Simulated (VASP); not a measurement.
# TaBeB (P-6m2) in VASP: a series of runs, part 2 of 2

VASP 6.6.1. The steps go on from the part before.

### Step 3. Single point, r2SCAN

This run uses another cell than the first one, of 9.87 Å³/atom, 1.021 times its volume.

POSCAR reads:

```
TaBeB
1.0
    3.2464059109      0.0000000000      0.0000000000
   -1.6232029554      2.8114699898      0.0000000000
    0.0000000000      0.0000000000      3.2443223065
Ta Be B
1 1 1
Direct
    0.3333333333      0.6666666667      0.0000000000
    0.6666666667      0.3333333333      0.5000000000
    0.0000000000      0.0000000000      0.5000000000
```

INCAR.step1 reads:

```
SYSTEM = TaBeB
  ALGO = Normal
  EDIFF = 1E-4
  ENCUT = 520
  GGA = PE
  ISMEAR = 0
  LASPH = .True.
  LCHARG = .False.
  LREAL = .False.
  LWAVE = .True.
  NBANDS = 15
  NELM = 60
  PREC = Accurate
  SIGMA = 0.1
```

INCAR.step2 reads:

```
SYSTEM = TaBeB
  ALGO = Normal
  EDIFF = 1E-6
  ENCUT = 520
  ISIF = 2
  ISMEAR = 0
  ISTART = 1
  LASPH = .True.
  LCHARG = .True.
  LELF = .True.
  LMIXTAU = .True.
  LREAL = .False.
  LVHAR = .True.
  LWAVE = .False.
  METAGGA = R2SCAN
  NBANDS = 15
  NELM = 60
  PREC = Accurate
  SIGMA = 0.1
```

KPOINTS reads:

```
k-points
0
Gamma
  15 15 14
  0 0 0
```

Potentials or basis: VASP PAW PBE potentials, release 64 (Ta_pv, Be, B).

The run is started by

```sh
cat potpaw_PBE.64/Ta_pv/POTCAR potpaw_PBE.64/Be/POTCAR potpaw_PBE.64/B/POTCAR > POTCAR
cp INCAR.step1 INCAR
mpirun -np 1 vasp_std > vasp.out
cp INCAR.step2 INCAR
mpirun -np 1 vasp_std > vasp.out
```

OUTCAR:

```text
SYSTEM = TaBeB
   EDIFF = 1E-6
   ENCUT = 520
   ISIF = 2
   ISMEAR = 0
   ISTART = 1
   LASPH = .True.
   LREAL = .False.
   METAGGA = R2SCAN
   NELM = 60
   PREC = Accurate

 ion  position               nearest neighbor table
   1  0.333  0.667  0.000-   2 2.48   2 2.48   3 2.48   3 2.48   2 2.48   2 2.48   3 2.48   3 2.48
                             3 2.48   3 2.48   2 2.48   2 2.48
   2  0.667  0.333  0.500-   3 1.87   3 1.87   3 1.87   1 2.48   1 2.48   1 2.48   1 2.48   1 2.48
                             1 2.48
   3  0.000  0.000  0.500-   2 1.87   2 1.87   2 1.87   1 2.48   1 2.48   1 2.48   1 2.48   1 2.48
                             1 2.48

  LATTYP: Found a hexagonal cell.
 ALAT       =     3.2464059109
 C/A-ratio  =     0.9993581812

  Lattice vectors:

 A1 = (   3.2464059109,   0.0000000000,   0.0000000000)
 A2 = (  -1.6232029554,   2.8114699898,   0.0000000000)
 A3 = (   0.0000000000,   0.0000000000,   3.2443223065)

Analysis of symmetry for initial positions (statically):
=====================================================================
 Subroutine PRICEL returns:
 Original cell was already a primitive cell.

 Routine SETGRP: Setting up the symmetry group for a
 hexagonal supercell.

 Subroutine GETGRP returns: Found 12 space group operations
 (whereof 12 operations were pure point group operations)
 out of a pool of 24 trial point group operations.

The static configuration has the point symmetry D_3h.

Analysis of symmetry for dynamics (positions and initial velocities):
=====================================================================
 Subroutine PRICEL returns:
 Original cell was already a primitive cell.

 Routine SETGRP: Setting up the symmetry group for a
 hexagonal supercell.

 Subroutine GETGRP returns: Found 12 space group operations
 (whereof 12 operations were pure point group operations)
 out of a pool of 24 trial point group operations.

The dynamic configuration has the point symmetry D_3h.

[... 129 lines left out ...]
   LEPSILON=     F    determine dielectric tensor
   LRPA    =     F    only Hartree local field effects (RPA)
 non-spin polarized calculation
 Gauss-broadening in eV      SIGMA  =   0.10
  energy-cutoff  :      520.00
  volume of cell :       29.61
 maximum number of plane-waves:       822
   NGX = 13   NGY = 13   NGZ = 13

 number of electron      16.0000002 magnetization

 Free energy of the ion-electron system (eV)
  ---------------------------------------------------
  ext. energy  EPLUGINS =         0.00000000
  ---------------------------------------------------
  free energy    TOTEN  =       -62.41345555 eV

  energy without entropy =      -62.41207534  energy(sigma->0) =      -62.41276544

 E-fermi :   7.1514     XC(G=0): -13.5697

 val. band max:        7.1018601163   @ k =   0.0667   0.0000   0.2857
 cond. band min:       7.1898407607   @ k =   0.4000   0.2000   0.0000
 fundamental gap:      0.0879806445
 Fermi energy:         7.1514388260

 k-point     1 :       0.0000    0.0000    0.0000
  band No.  band energies     occupation
      1     -28.5206      2.00000
      2     -28.3668      2.00000
      3     -28.3668      2.00000
      4      -5.5081      2.00000
      5       4.1185      2.00000
      6       4.3601      2.00000
      7       4.3601      2.00000
      8       6.6678      2.00000
      9       9.9962      0.00000
     10       9.9962      0.00000
     11      12.4213      0.00000
     12      12.4213      0.00000
     13      13.3637      0.00000
     14      14.6751      0.00000
[... 401 lines left out ...]
      2     -28.5522      2.00000
      3     -28.4551      2.00000
      4      -1.6457      2.00000
      5       0.0997      2.00000
      6       2.2918      2.00000
      7       4.6738      2.00000
      8       7.0872      1.63626
      9       7.1898      0.58707
     10       9.8013      0.00000
     11      10.7183      0.00000
     12      14.8532      0.00000
     13      16.9076      0.00000
     14      18.1308      0.00000
     15      18.3680      0.00000

 [... further k-points ...]

------------------------ aborting loop because EDIFF is reached ----------------------------------------

  FORCE on cell =-STRESS in cart. coord.  units (eV):
  Direction    XX          YY          ZZ          XY          YZ          ZX
  --------------------------------------------------------------------------------------
  -------------------------------------------------------------------------------------
  Total        0.1313022      0.1313022      0.1229932      0.0000000      0.0000000     -0.0000000
  in kB        7.1043168      7.1043168      6.6547465      0.0000000      0.0000000     -0.0000000
  external PRESSURE =       6.9544600 kB  Pullay stress =       0.0000000 kB

 VOLUME and BASIS-vectors are now :
 -----------------------------------------------------------------------------
  energy-cutoff  :      520.00
  volume of cell :       29.61
      direct lattice vectors                 reciprocal lattice vectors
     3.246405911  0.000000000  0.000000000     0.308032953  0.177842908  0.000000000
    -1.623202955  2.811469990  0.000000000     0.000000000  0.355685817  0.000000000
     0.000000000  0.000000000  3.244322306     0.000000000  0.000000000  0.308230782

 POSITION                                       TOTAL-FORCE (eV/Angst)
 -----------------------------------------------------------------------------------
     -0.00000      1.87431      0.00000        -0.000000      0.000000      0.000000
      1.62320      0.93716      1.62216        -0.000000      0.000000      0.000000
      0.00000      0.00000      1.62216         0.000000     -0.000000      0.000000
 -----------------------------------------------------------------------------------
    total drift:                               -0.000000      0.000000     -0.000000

  FREE ENERGIE OF THE ION-ELECTRON SYSTEM (eV)
  ---------------------------------------------------
  free  energy   TOTEN  =       -62.4134555483 eV

  energy  without entropy=      -62.4120753398  energy(sigma->0) =      -62.41276544
```

OUTCAR.step1:

```text
SYSTEM = TaBeB
   EDIFF = 1E-4
   ENCUT = 520
   GGA = PE
   ISMEAR = 0
[... 661 lines left out ...]
     -0.00000      1.87431      0.00000        -0.000000      0.000000      0.000000
      1.62320      0.93716      1.62216         0.000000      0.000000      0.000000
      0.00000      0.00000      1.62216         0.000000      0.000000      0.000000
 -----------------------------------------------------------------------------------
    total drift:                                0.000000     -0.000000     -0.000000

  FREE ENERGIE OF THE ION-ELECTRON SYSTEM (eV)
  ---------------------------------------------------
  free  energy   TOTEN  =       -24.3160767813 eV

  energy  without entropy=      -24.3146069136  energy(sigma->0) =      -24.31534185
```

Wall time 87 s (1 thread of Intel Xeon 6975P-C (Granite Rapids), shared host); peak memory 0.23 GiB.

What came out:

| Property | Result |
| --- | --- |
| Free energy | -62.4135 eV |
| Pressure | 0.7 GPa |
| Band gap on the k mesh | zero (band 8 reaches 7.95 eV, above the bottom of band 9 at 6.97 eV) |

Levels at points of the mesh, in eV from the Fermi level:
```
           k point  band 5  band 6  band 7  band 8  band 9  band 10  band 11  band 12
(0.00, 0.00, 0.00)   -3.03   -2.79   -2.79   -0.48    2.84     2.84     5.27     5.27
(0.00, 0.00, 0.50)   -8.22   -0.95   -0.95    0.10    0.10     1.18     1.18     3.48
```

Caveat: the PAW data sets were made with another functional, which shifts forces and pressure a little; spin-orbit coupling is left out, which moves the levels of the heavy elements.

### Step 4. Single point, r2SCAN (biaxial strain in the a-b plane: +1.5 %)

POSCAR reads:

```
TaBeB
1.0
    3.2951019996      0.0000000000      0.0000000000
   -1.6475509998      2.8536420397      0.0000000000
    0.0000000000      0.0000000000      3.2151234057
Ta Be B
1 1 1
Direct
    0.3333333333      0.6666666667      0.0000000000
    0.6666666667      0.3333333333      0.5000000000
    0.0000000000      0.0000000000      0.5000000000
```

INCAR.step1 reads:

```
SYSTEM = TaBeB
PREC = Accurate
ENCUT = 520
ISMEAR = 0
SIGMA = 0.1
LREAL = .FALSE.
LASPH = .TRUE.
NELM = 100
NBANDS = 15
GGA = PE
ALGO = Normal
EDIFF = 1E-4
LWAVE = .TRUE.
LCHARG = .FALSE.
```

INCAR.step2 reads:

```
SYSTEM = TaBeB
PREC = Accurate
ENCUT = 520
EDIFF = 1E-6
ISMEAR = 0
SIGMA = 0.1
LREAL = .FALSE.
LASPH = .TRUE.
NELM = 100
ALGO = Normal
ISIF = 2
LWAVE = .FALSE.
LCHARG = .FALSE.
METAGGA = R2SCAN
LMIXTAU = .TRUE.
NBANDS = 15
ISTART = 1
```

KPOINTS reads:

```
Automatic mesh
0
G
  15 15 14
  0 0 0
```

The run is started by

```sh
cat potpaw_PBE.64/Ta_pv/POTCAR potpaw_PBE.64/Be/POTCAR potpaw_PBE.64/B/POTCAR > POTCAR
cp INCAR.step1 INCAR
mpirun -np 1 vasp_std > vasp.out
cp INCAR.step2 INCAR
mpirun -np 1 vasp_std > vasp.out
```

Wall time 2.6 min (1 thread of Intel Xeon 6975P-C (Granite Rapids), shared host); peak memory 0.24 GiB.

The run converged. Its results:

| Quantity | Value |
| --- | --- |
| Free energy | -62.3928 eV |
| Pressure | -4.4 GPa |
| Band gap on the k mesh | zero (band 8 reaches 7.71 eV, above the bottom of band 9 at 6.66 eV) |

Stress tensor (GPa, compression positive):
```
-7.34  0.00  0.00
 0.00 -7.34  0.00
 0.00  0.00  1.61
```

Levels at points of the mesh, in eV from the Fermi level:
```csv
k point,band 6,band 7,band 8,band 9,band 10,band 11
"(0.00, 0.00, 0.00)",-2.87,-2.87,-0.17,2.82,2.82,5.20
"(0.00, 0.00, 0.50)",-1.09,-1.09,0.12,0.12,1.11,1.11
```

Caveat: the cell differs from its parent crystal (biaxial strain in the a-b plane: +1.5 %); the PAW data sets were made with another functional, which shifts forces and pressure a little; spin-orbit coupling is left out, which moves the levels of the heavy elements.

### Step 5. Single point, r2SCAN (biaxial strain in the a-b plane: +1.5 %, then relaxed in part)

Edit POSCAR of step 4 so:

```diff
@@ -4,3 +4,3 @@
    -1.6475509998      2.8536420397      0.0000000000
-    0.0000000000      0.0000000000      3.2151234057
+    0.0000000000      0.0000000000      3.2216803278
 Ta Be B
```

INCAR.step1 reads:

```
SYSTEM = TaBeB
ALGO = Normal
EDIFF = 1E-4
ENCUT = 520
GGA = PE
ISMEAR = 0
LASPH = .TRUE.
LCHARG = .FALSE.
LREAL = .FALSE.
LWAVE = .TRUE.
NBANDS = 15
NELM = 60
PREC = Accurate
SIGMA = 0.1
```

INCAR.step2 reads:

```
SYSTEM = TaBeB
ALGO = Normal
EDIFF = 1E-6
ENCUT = 520
ISIF = 2
ISMEAR = 0
ISTART = 1
LASPH = .TRUE.
LCHARG = .FALSE.
LMIXTAU = .TRUE.
LREAL = .FALSE.
LWAVE = .FALSE.
METAGGA = R2SCAN
NBANDS = 15
NELM = 60
PREC = Accurate
SIGMA = 0.1
```

KPOINTS reads:

```
k-points
0
G
  15 15 14
  0 0 0
```

The run is started by

```sh
cat potpaw_PBE.64/Ta_pv/POTCAR potpaw_PBE.64/Be/POTCAR potpaw_PBE.64/B/POTCAR > POTCAR
cp INCAR.step1 INCAR
mpirun -np 1 vasp_std > vasp.out
cp INCAR.step2 INCAR
mpirun -np 1 vasp_std > vasp.out
```

Run time: 2.6 min. Hardware: 1 thread of Intel Xeon 6975P-C (Granite Rapids), shared host; peak memory 0.24 GiB.

The run converged. Its results:

```
Free energy            : -62.3932 eV
Pressure               : -4.8 GPa
Band gap on the k mesh : zero (band 8 reaches 7.70 eV, above the bottom of band 9 at 6.66 eV)
```

Stress tensor (GPa, compression positive):
```
-7.57  0.00  0.00
 0.00 -7.57  0.00
 0.00  0.00  0.61
```

Levels at points of the mesh, in eV from the Fermi level:
```tsv
k point	band 4	band 5	band 6	band 7	band 8	band 9	band 10	band 11	band 12	band 13
(0.00, 0.00, 0.00)	-12.51	-2.88	-2.85	-2.85	-0.20	2.81	2.81	5.19	5.19	5.84
(0.00, 0.00, 0.50)	-9.09	-8.04	-1.07	-1.07	0.12	0.12	1.12	1.12	3.77	6.21
```

Caveat: the cell differs from its parent crystal (biaxial strain in the a-b plane: +1.5 %, then relaxed in part); the PAW data sets were made with another functional, which shifts forces and pressure a little; spin-orbit coupling is left out, which moves the levels of the heavy elements.

### Step 6. Overview

| cell | gap on the mesh (eV) | pressure (GPa) |
| --- | --- | --- |
| a = 3.198, b = 3.198, c = 3.274 Å, angles 90.0, 90.0, 120.0°, 3 atoms | none | 6.5 |
| a = 3.246, b = 3.246, c = 3.244 Å, angles 90.0, 90.0, 120.0°, 3 atoms | none | 0.7 |
| a = 3.295, b = 3.295, c = 3.215 Å, angles 90.0, 90.0, 120.0°, 3 atoms | none | -4.4 |
| a = 3.295, b = 3.295, c = 3.222 Å, angles 90.0, 90.0, 120.0°, 3 atoms | none | -4.8 |

Alike in all rows: task single point; level r2SCAN; potentials or basis VASP PAW PBE potentials, release 64 (Ta_pv, Be, B); no spin polarisation; k mesh 15 × 15 × 14; cutoff (eV) 520; smearing gaussian 0.1 eV.

Caveats: the PAW data sets were made with another functional, which shifts forces and pressure a little; spin-orbit coupling is left out, which moves the levels of the heavy elements.

Absolute energies hang on the potentials; compare differences alone.
